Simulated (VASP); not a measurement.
Write the native input for VASP 6.6.1 that does the following.

```
Task                   : single point
Functional             : LDA
Potentials or basis    : VASP PAW LDA potentials, release 64 (Cd, Zn, O_s)
Cutoff                 : 900 eV
k mesh                 : 8 × 8 × 4
Occupations            : gaussian, width 0.02 eV
Spin                   : no spin polarisation
Further INCAR settings : ADDGRID = False; ALGO = Normal; EDIFF = 1e-08; NBANDS = 26
```

The structure of ZnCdO2 lies in POSCAR:

```
ZnCdO2
1.0
    3.4464314246      0.0000000000      0.0000000000
   -1.7232157123      2.9846971661      0.0000000000
    0.0000000000      0.0000000000      5.7052660000
Cd Zn O
1 1 2
Direct
    0.6666666667      0.3333333333      0.4904410000
    0.0000000000      0.0000000000      0.9969370000
    0.0000000000      0.0000000000      0.6506320000
    0.6666666667      0.3333333333      0.0979910000
```

The cell comes from a database or a generator and needn't be the stable form of this composition.

One way to write it, as run:

INCAR

```
SYSTEM = ZnCdO2
  ADDGRID = .FALSE.
  ALGO = Normal
  EDIFF = 1E-8
  ENCUT = 900
  GGA = CA
  ISIF = 2
  ISMEAR = 0
  LASPH = .TRUE.
  LCHARG = .FALSE.
  LREAL = .FALSE.
  LWAVE = .FALSE.
  NBANDS = 26
  NELM = 100
  PREC = Accurate
  SIGMA = 0.02
```

KPOINTS

```
k-points
0
G
  8 8 4
  0 0 0
```

Potentials or basis: VASP PAW LDA potentials, release 64 (Cd, Zn, O_s).

Run with:

```bash
$ cat potpaw_LDA.64/Cd/POTCAR potpaw_LDA.64/Zn/POTCAR potpaw_LDA.64/O_s/POTCAR > POTCAR
$ mpirun -np 1 vasp_std > vasp.out
```

Results of the run:

```yaml
Pressure: -9.5 GPa
Largest_force: 0.177 eV/Å
Band_gap_on_the_k_mesh: none (metal or under the smearing width)
```

It took 3.6 min on 1 thread of AMD EPYC 7R43 64-Core Processor (Zen 3), with other jobs on the host, peak memory 0.24 GiB.
